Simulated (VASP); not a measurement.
# NaH2Pd3 (Cmmm) in VASP: a series of runs

The runs below take NaH2Pd3 through single point, with PBEsol.

Everything below comes from runs of VASP 6.6.1. Logs are shortened: lines on timing, memory, paths and dates and some standing lists are left out, and cuts for length are marked.

**1. The cell of the first run**

Symmetry: Cmmm, No. 65, orthorhombic system. Conventional cell: a = 5.653 Å, b = 8.621 Å, c = 2.814 Å, α = 90.00°, β = 90.00°, γ = 90.00°. Within 3.2 Å of Na (site symmetry mmm) lie 2 H at 2.45 Å and 2 Na at 2.81 Å and 10 Pd at 2.83 to 2.94 Å. Within 2.5 Å of H (site symmetry m2m) lie 5 Pd at 1.86 to 2.02 Å and 1 Na at 2.45 Å. Pd (site symmetry mmm) has 2 H at 1.86 Å within 2.5 Å. Pd (site symmetry 2/m) has 4 H at 2.02 Å within 2.7 Å.

**2. Single point, PBEsol**

INCAR reads:

```
SYSTEM = NaH2Pd3
ALGO = Normal ; EDIFF = 1E-6
ENCUT = 520 ; GGA = PS
ISIF = 2 ; ISMEAR = -1
LASPH = .TRUE. ; LCHARG = .TRUE.
LELF = .TRUE. ; LREAL = .FALSE.
LVHAR = .TRUE. ; LWAVE = .FALSE.
NBANDS = 28 ; NELM = 100
PREC = Accurate ; SIGMA = 0.1
```

KPOINTS reads:

```
k-points
0
G
  4 4 6
  0 0 0
```

POSCAR reads:

```
NaH2Pd3
1.0
    2.8265710000     -4.3103040000      0.0000000000
    2.8265710000      4.3103040000      0.0000000000
    0.0000000000      0.0000000000      2.8135600000
Na H Pd
1 2 3
Direct
    0.5000000000      0.5000000000      0.0000000000
    0.2156330000      0.7843670000      0.0000000000
    0.7843670000      0.2156330000      0.0000000000
    0.0000000000      0.0000000000      0.0000000000
    0.5000000000      0.0000000000      0.5000000000
    0.0000000000      0.5000000000      0.5000000000
```

Potentials or basis: VASP PAW PBE potentials, release 64 (Na_pv, H, Pd).

Launch:

```sh
$ cat potpaw_PBE.64/Na_pv/POTCAR potpaw_PBE.64/H/POTCAR potpaw_PBE.64/Pd/POTCAR > POTCAR
$ mpirun -np 1 vasp_std > vasp.out
```

OUTCAR:

```text
SYSTEM = NaH2Pd3
   EDIFF = 1E-6
   ENCUT = 520
   GGA = PS
   ISIF = 2
   ISMEAR = -1
   LASPH = .TRUE.
   LREAL = .FALSE.
   NELM = 100
   PREC = Accurate

 ion  position               nearest neighbor table
   1  0.500  0.500  0.000-   4 2.83   4 2.83   6 2.94   5 2.94   6 2.94   5 2.94   5 2.94   6 2.94
                             6 2.94   5 2.94
   2  0.216  0.784  0.000-   4 1.86   5 2.02   6 2.02   5 2.02   6 2.02
   3  0.784  0.216  0.000-   4 1.86   5 2.02   6 2.02   5 2.02   6 2.02
   4  0.000  0.000  0.000-   2 1.86   3 1.86   1 2.83   1 2.83   6 2.94   5 2.94   6 2.94   6 2.94
                             6 2.94   5 2.94   5 2.94   5 2.94
   5  0.500  0.000  0.500-   2 2.02   3 2.02   2 2.02   3 2.02   6 2.83   6 2.83   4 2.94   1 2.94
                             4 2.94   1 2.94   1 2.94   4 2.94   4 2.94   1 2.94
   6  0.000  0.500  0.500-   2 2.02   3 2.02   2 2.02   3 2.02   5 2.83   5 2.83   4 2.94   1 2.94
                             4 2.94   4 2.94   4 2.94   1 2.94   1 2.94   1 2.94

  LATTYP: Found a base centered orthorhombic cell.
 ALAT       =     5.6531420000
 B/A-ratio  =     1.5249233081
 C/A-ratio  =     0.4976984480

  Lattice vectors:

 A1 = (   2.8265710000,  -4.3103040000,   0.0000000000)
 A2 = (   2.8265710000,   4.3103040000,   0.0000000000)
 A3 = (   0.0000000000,   0.0000000000,   2.8135600000)

Analysis of symmetry for initial positions (statically):
=====================================================================
 Subroutine PRICEL returns:
 Original cell was already a primitive cell.

 Routine SETGRP: Setting up the symmetry group for a
 base centered orthorhombic supercell.

 Subroutine GETGRP returns: Found  8 space group operations
 (whereof  8 operations were pure point group operations)
 out of a pool of  8 trial point group operations.

The static configuration has the point symmetry D_2h.

Analysis of symmetry for dynamics (positions and initial velocities):
=====================================================================
 Subroutine PRICEL returns:
 Original cell was already a primitive cell.

 Routine SETGRP: Setting up the symmetry group for a
 base centered orthorhombic supercell.

 Subroutine GETGRP returns: Found  8 space group operations
 (whereof  8 operations were pure point group operations)
 out of a pool of  8 trial point group operations.

The dynamic configuration has the point symmetry D_2h.

 Subroutine INISYM returns: Found  8 space group operations
 (whereof  8 operations are pure point group operations),
 and found     1 'primitive' translations

----------------------------------------------------------------------------------------

                                     Primitive cell

  volume of cell :      68.5573

  direct lattice vectors                    reciprocal lattice vectors
     2.826571000 -4.310304000  0.000000000     0.176892779 -0.116001099  0.000000000
     2.826571000  4.310304000  0.000000000     0.176892779  0.116001099  0.000000000
     0.000000000  0.000000000  2.813560000     0.000000000  0.000000000  0.355421601

  length of vectors
     5.154437330  5.154437330  2.813560000     0.211535600  0.211535600  0.355421601

  position of ions in fractional coordinates (direct lattice)
     0.500000000  0.500000000  0.000000000
     0.215633000  0.784367000  0.000000000
     0.784367000  0.215633000  0.000000000
     0.000000000  0.000000000  0.000000000
     0.500000000  0.000000000  0.500000000
     0.000000000  0.500000000  0.500000000

  ion indices of the primitive-cell ions
   primitive index   ion index
                 1           1
                 2           2
                 3           3
                 4           4
                 5           5
                 6           6

----------------------------------------------------------------------------------------

 KPOINTS: k-points

Automatic generation of k-mesh.
 Grid dimensions read from file:
 generate k-points for:    4    4    6

 Generating k-lattice:

  Cartesian coordinates                     Fractional coordinates (reciprocal lattice)
     0.044223195 -0.029000275  0.000000000     0.250000000  0.000000000  0.000000000
     0.044223195  0.029000275  0.000000000     0.000000000  0.250000000  0.000000000
     0.000000000  0.000000000  0.059236934     0.000000000  0.000000000  0.166666667

  Length of vectors
     0.052883900  0.052883900  0.059236934

  Shift w.r.t. Gamma in fractional coordinates (k-lattice)
     0.000000000  0.000000000  0.000000000

 Subroutine IBZKPT returns following result:
 ===========================================

 Found     28 irreducible k-points:

 Following reciprocal coordinates:
            Coordinates               Weight
  0.000000  0.000000  0.000000      1.000000
  0.250000  0.000000  0.000000      4.000000
  0.500000  0.000000  0.000000      2.000000
  0.250000  0.250000  0.000000      2.000000
  0.500000  0.250000  0.000000      4.000000
 -0.250000  0.250000  0.000000      2.000000
[... 16 lines left out ...]
  0.250000  0.000000  0.500000      4.000000
  0.500000  0.000000  0.500000      2.000000
 [... further k-points ...]
   k-points           NKPTS =     28   k-points in BZ     NKDIM =     28   number of bands    NBANDS=     28
   number of dos      NEDOS =    301   number of ions     NIONS =      6
   total plane-waves  NPLWV =  38400
   dimension x,y,z NGX =    40 NGY =   40 NGZ =   24
   dimension x,y,z NGXF=    80 NGYF=   80 NGZF=   48
   ions per type =               1   2   3
   NGX,Y,Z   is equivalent  to a cutoff of  12.90, 12.90, 14.18 a.u.
   NGXF,Y,Z  is equivalent  to a cutoff of  25.80, 25.80, 28.36 a.u.
 SYSTEM =  NaH2Pd3
   PREC   = accura    normal or accurate (medium, high low for compatibility)
   ISTART =      0    job   : 0-new  1-cont  2-samecut
   ICHARG =      2    charge: 1-file 2-atom 10-const
   ISPIN  =      1    spin polarized calculation?
   LNONCOLLINEAR =      F non collinear calculations
   LSORBIT =      F    spin-orbit coupling
   LASPH  =      T    aspherical Exc in radial PAW
   ENCUT  =  520.0 eV  38.22 Ry    6.18 a.u.   9.58  9.58  5.23*2*pi/ulx,y,z
   NELM   =    100;   NELMIN=  2; NELMDL= -5     # of ELM steps
   EDIFF  = 0.1E-05   stopping-criterion for ELM
   LREAL  =      F    real-space projection
   EDIFFG = 0.1E-04   stopping-criterion for IOM
   NSW    =      0    number of steps for IOM
   IBRION =     -1    ionic relax: 0-MD 1-quasi-New 2-CG
   NFREE  =      0    steps in history (QN), initial steepest desc. (CG)
   ISIF   =      2    stress and relaxation
   ISYM   =      2    0-nonsym 1-usesym 2-fastsym
   POTIM  = 0.5000    time-step for ionic-motion
   TEBEG  =    0.0;   TEEND  =   0.0 temperature during run
   PSTRESS=    0.0 pullay stress
   NELECT =      39.0000    total number of electrons
   NUPDOWN=      -1.0000    fix difference up-down
   EMIN   =  10.00;   EMAX   =-10.00  energy-range for DOS
   EFERMI =   0.00;   METHOD = LEGACY
   ISMEAR =    -1;   SIGMA  =   0.10  broadening in eV -4-tet -1-fermi 0-gaus
   EFERMI_NEDOS =   21; number of points for ismear=-14 and -15
   IALGO  =     38    algorithm
   IMIX   =      4    mixing-type and parameters
     AMIX     =   0.40;   BMIX     =  1.00
     AMIX_MAG =   1.60;   BMIX_MAG =  1.00
  volume/ion in A,a.u.               =      11.43        77.11
  Fermi-wavevector in a.u.,A,eV,Ry     =   1.356475  2.563366 25.035042  1.840024
  Thomas-Fermi vector in A             =   2.483475
   LORBIT       =      0    0 simple, 1 ext, 2 COOP (PROOUT), +10 PAW based schemes
   GGA     = PS    functional components
   LHFCALC =     F    Hartree Fock is set to
   AEXX    =    0.0000 exact exchange contribution
   IVDW    =     0    specifies the selected vdW correction
   LEPSILON=     F    determine dielectric tensor
   LRPA    =     F    only Hartree local field effects (RPA)
 non-spin polarized calculation
  energy-cutoff  :      520.00
  volume of cell :       68.56
 maximum number of plane-waves:      1862
 NGX is ok and might be reduce to    40
   NGX = 19   NGY = 19   NGZ = 11

 number of electron      38.9999993 magnetization

 Free energy of the ion-electron system (eV)
  ---------------------------------------------------
  ext. energy  EPLUGINS =         0.00000000
  ---------------------------------------------------
  free energy    TOTEN  =       -27.11165307 eV

  energy without entropy =      -27.04343360  energy(sigma->0) =      -27.07754333

 E-fermi :   6.8777     XC(G=0): -11.9172

 val. band max:        6.8541729272   @ k =   0.0000   0.0000   0.5000
 cond. band min:       6.8849763182   @ k =  -0.2500   0.2500   0.5000
 fundamental gap:      0.0308033910
 Fermi energy:         6.8777048789

 k-point     1 :       0.0000    0.0000    0.0000
  band No.  band energies     occupation
      1     -16.2960      2.00000
      2     -16.2758      2.00000
      3     -16.2147      2.00000
      4      -2.2736      2.00000
      5       2.0396      2.00000
      6       2.2201      2.00000
[... 20 lines left out ...]
     27      18.8991      0.00000
     28      18.9964      0.00000

 k-point     2 :       0.2500    0.0000    0.0000
  band No.  band energies     occupation
      1     -16.2977      2.00000
      2     -16.2781      2.00000
      3     -16.2149      2.00000
      4      -1.8896      2.00000
      5       0.8391      2.00000
      6       2.3944      2.00000
[... 20 lines left out ...]
     27      18.2710      0.00000
     28      19.7390      0.00000

 k-point     3 :       0.5000    0.0000    0.0000
  band No.  band energies     occupation
      1     -16.2996      2.00000
      2     -16.2804      2.00000
      3     -16.2150      2.00000
      4      -1.1354      2.00000
      5      -0.2976      2.00000
      6       2.6164      2.00000
[... 20 lines left out ...]
     27      16.5343      0.00000
     28      19.5845      0.00000

 k-point     4 :       0.2500    0.2500    0.0000
  band No.  band energies     occupation
      1     -16.2993      2.00000
      2     -16.2806      2.00000
      3     -16.2150      2.00000
      4      -1.1854      2.00000
      5      -0.2184      2.00000
      6       2.6052      2.00000
[... 578 lines left out ...]
     27      15.2874      0.00000
     28      15.5143      0.00000

 k-point    23 :       0.2500    0.0000    0.5000
  band No.  band energies     occupation
      1     -16.4860      2.00000
      2     -16.2610      2.00000
      3     -16.2419      2.00000
      4      -0.2817      2.00000
      5       0.6063      2.00000
      6       2.8500      2.00000
[... 20 lines left out ...]
     27      14.8814      0.00000
     28      16.7037      0.00000

 k-point    24 :       0.5000    0.0000    0.5000
  band No.  band energies     occupation
      1     -16.4853      2.00000
      2     -16.2605      2.00000
      3     -16.2431      2.00000
      4      -0.2825      2.00000
      5       0.5460      2.00000
      6       2.6938      2.00000
[... 20 lines left out ...]
     27      16.1928      0.00000
     28      17.2399      0.00000

 [... further k-points ...]
[... 5 lines left out ...]
  --------------------------------------------------------------------------------------
  -------------------------------------------------------------------------------------
  Total       -1.1637891     -1.0549184     -1.6358426      0.0000000      0.0000000      0.0000000
  in kB      -27.1976190    -24.6533236    -38.2294564      0.0000000      0.0000000      0.0000000
  external PRESSURE =     -30.0267996 kB  Pullay stress =       0.0000000 kB

 VOLUME and BASIS-vectors are now :
 -----------------------------------------------------------------------------
  energy-cutoff  :      520.00
  volume of cell :       68.56
      direct lattice vectors                 reciprocal lattice vectors
     2.826571000 -4.310304000  0.000000000     0.176892779 -0.116001099  0.000000000
     2.826571000  4.310304000  0.000000000     0.176892779  0.116001099  0.000000000
     0.000000000  0.000000000  2.813560000     0.000000000  0.000000000  0.355421601

 POSITION                                       TOTAL-FORCE (eV/Angst)
 -----------------------------------------------------------------------------------
      2.82657      0.00000      0.00000         0.000000      0.000000     -0.000000
      2.82657      2.45142      0.00000         0.000000      0.038472      0.000000
      2.82657     -2.45142      0.00000         0.000000     -0.038472     -0.000000
      0.00000      0.00000      0.00000        -0.000000      0.000000     -0.000000
      1.41329     -2.15515      1.40678         0.000000      0.000000     -0.000000
      1.41329      2.15515      1.40678         0.000000      0.000000     -0.000000
 -----------------------------------------------------------------------------------
    total drift:                                0.000000      0.000000     -0.000000

  FREE ENERGIE OF THE ION-ELECTRON SYSTEM (eV)
  ---------------------------------------------------
  free  energy   TOTEN  =       -27.1116530688 eV

  energy  without entropy=      -27.0434336001  energy(sigma->0) =      -27.07754333
```

Run time: 48 s. Hardware: 1 thread of Intel Xeon Platinum 8259CL at 2.50GHz (Skylake/Cascade Lake), shared host; peak memory 0.21 GiB.

What came out:

```
Free energy            : -27.1117 eV
Pressure               : -3.0 GPa
Largest force          : 0.038 eV/Å
Band gap on the k mesh : zero (an odd number of electrons rules out a gap without spin polarisation)
```

Forces on the atoms (eV/Å):
```
Na   0.000  0.000  0.000
H    0.000  0.038  0.000
H    0.000 -0.038  0.000
Pd   0.000  0.000  0.000
Pd   0.000  0.000  0.000
Pd   0.000  0.000  0.000
```

Caveat: the k points lie up to 0.37 Å⁻¹ apart, too coarse for converged energies and pressures of a metal; the PAW data sets were made with another functional, which shifts forces and pressure a little.

**3. Single point, PBEsol**

INCAR reads:

```
ALGO = Normal
EDIFF = 1E-6
ENCUT = 520
GGA = PS
ISIF = 2
ISMEAR = -1
LASPH = T
LCHARG = T
LELF = T
LREAL = F
LVHAR = T
LWAVE = F
NBANDS = 28
NELM = 60
PREC = Accurate
SIGMA = 0.1
```

KPOINTS reads:

```
k-points
0
Gamma
  5 5 8
```

POSCAR is that of step 2.

Potentials or basis: VASP PAW PBE potentials, release 64 (Na_pv, H, Pd).

Launch:

```sh
$ cat potpaw_PBE.64/Na_pv/POTCAR potpaw_PBE.64/H/POTCAR potpaw_PBE.64/Pd/POTCAR > POTCAR
$ mpirun -np 1 vasp_std > vasp.out
```

It took 65 s on 1 thread of Intel Xeon Platinum 8259CL at 2.50GHz (Skylake/Cascade Lake), shared host; peak memory 0.23 GiB.

It converged, with:

* Free energy: -27.0925 eV
* Pressure: -3.0 GPa
* Largest force: 0.013 eV/Å
* Band gap on the k mesh: zero (an odd number of electrons rules out a gap without spin polarisation)

Forces in eV/Å, atoms in the order of the input:
```
Na   0.000  0.000  0.000
H    0.000  0.013  0.000
H    0.000 -0.013  0.000
Pd   0.000  0.000  0.000
Pd   0.000  0.000  0.000
Pd   0.000  0.000  0.000
```

Stress tensor (GPa, compression positive):
```
-2.89  0.00  0.00
 0.00 -2.57  0.00
 0.00  0.00 -3.41
```

Levels at points of the mesh, in eV from the Fermi level:
```tsv
k point	band 18	band 19	band 20	band 21	band 22	band 23
(0.00, 0.00, 0.00)	-0.40	-0.34	-0.30	1.31	1.96	4.23
(0.00, 0.00, 0.50)	-0.05	0.34	1.81	4.35	4.85	5.53
```

Caveat: the PAW data sets were made with another functional, which shifts forces and pressure a little.

**4. Single point, PBEsol**

INCAR reads:

```
ALGO = Normal ; EDIFF = 1E-6
ENCUT = 520 ; GGA = PS
ISIF = 2 ; ISMEAR = -1
LASPH = T ; LCHARG = F
LREAL = F ; LWAVE = F
NBANDS = 28 ; NELM = 80
PREC = Accurate ; SIGMA = 0.1
```

KPOINTS reads:

```
k-points
0
Gamma
  6 6 10
```

POSCAR is that of step 3.

Launch:

```sh
$ cat potpaw_PBE.64/Na_pv/POTCAR potpaw_PBE.64/H/POTCAR potpaw_PBE.64/Pd/POTCAR > POTCAR
$ mpirun -np 1 vasp_std > vasp.out
```

Wall time 2 min (1 thread of Intel Xeon Platinum 8259CL at 2.50GHz (Skylake/Cascade Lake), shared host); peak memory 0.27 GiB.

It converged, with:

- Free energy: -27.0855 eV
- Pressure: -2.9 GPa
- Largest force: 0.008 eV/Å
- Band gap on the k mesh: zero (an odd number of electrons rules out a gap without spin polarisation)

Forces in eV/Å, atoms in the order of the input:
```
Na   0.000  0.000  0.000
H    0.000  0.008  0.000
H    0.000 -0.008  0.000
Pd   0.000  0.000  0.000
Pd   0.000  0.000  0.000
Pd   0.000  0.000  0.000
```

Stress tensor (GPa, compression positive):
```
-2.75  0.00  0.00
 0.00 -2.53  0.00
 0.00  0.00 -3.36
```

Levels at points of the mesh, in eV from the Fermi level:
| k point | band 17 | band 18 | band 19 | band 20 | band 21 | band 22 | band 23 | band 24 |
| --- | --- | --- | --- | --- | --- | --- | --- | --- |
| (0.00, 0.00, 0.00) | -1.06 | -0.42 | -0.36 | -0.32 | 1.29 | 1.94 | 4.22 | 5.22 |
| (0.50, 0.00, 0.00) | -1.43 | -1.39 | -1.08 | -0.39 | 0.75 | 2.32 | 5.59 | 6.28 |
| (0.50, 0.50, 0.00) | -1.36 | -1.31 | -1.05 | -1.04 | -0.47 | 1.74 | 6.66 | 8.15 |
| (0.00, 0.00, 0.50) | -1.30 | -0.06 | 0.33 | 1.79 | 4.34 | 4.83 | 5.51 | 6.84 |
| (0.50, 0.00, 0.50) | -0.36 | -0.36 | 0.01 | 1.60 | 1.99 | 3.47 | 5.39 | 5.87 |
| (0.50, 0.50, 0.50) | -0.37 | -0.28 | -0.06 | 1.16 | 3.01 | 3.21 | 4.15 | 4.66 |

Caveat: the PAW data sets were made with another functional, which shifts forces and pressure a little.

**5. Summary**

```tsv
k mesh	gap on the mesh (eV)	pressure (GPa)	largest force (eV/Å)
4 × 4 × 6	none	-3.0	0.04
5 × 5 × 8	none	-3.0	0.01
6 × 6 × 10	none	-2.9	0.01
```

Alike in all rows: task single point; level PBEsol; potentials or basis VASP PAW PBE potentials, release 64 (Na_pv, H, Pd); no spin polarisation; cell as given; cutoff (eV) 520; smearing fermi-dirac 0.1 eV.

Caveats: some runs use coarse meshes; the PAW data sets were made with another functional, which shifts forces and pressure a little.

Absolute energies hang on the potentials; compare differences alone.

The gap in the log of VASP goes by the Fermi energy; the results here count the filled bands.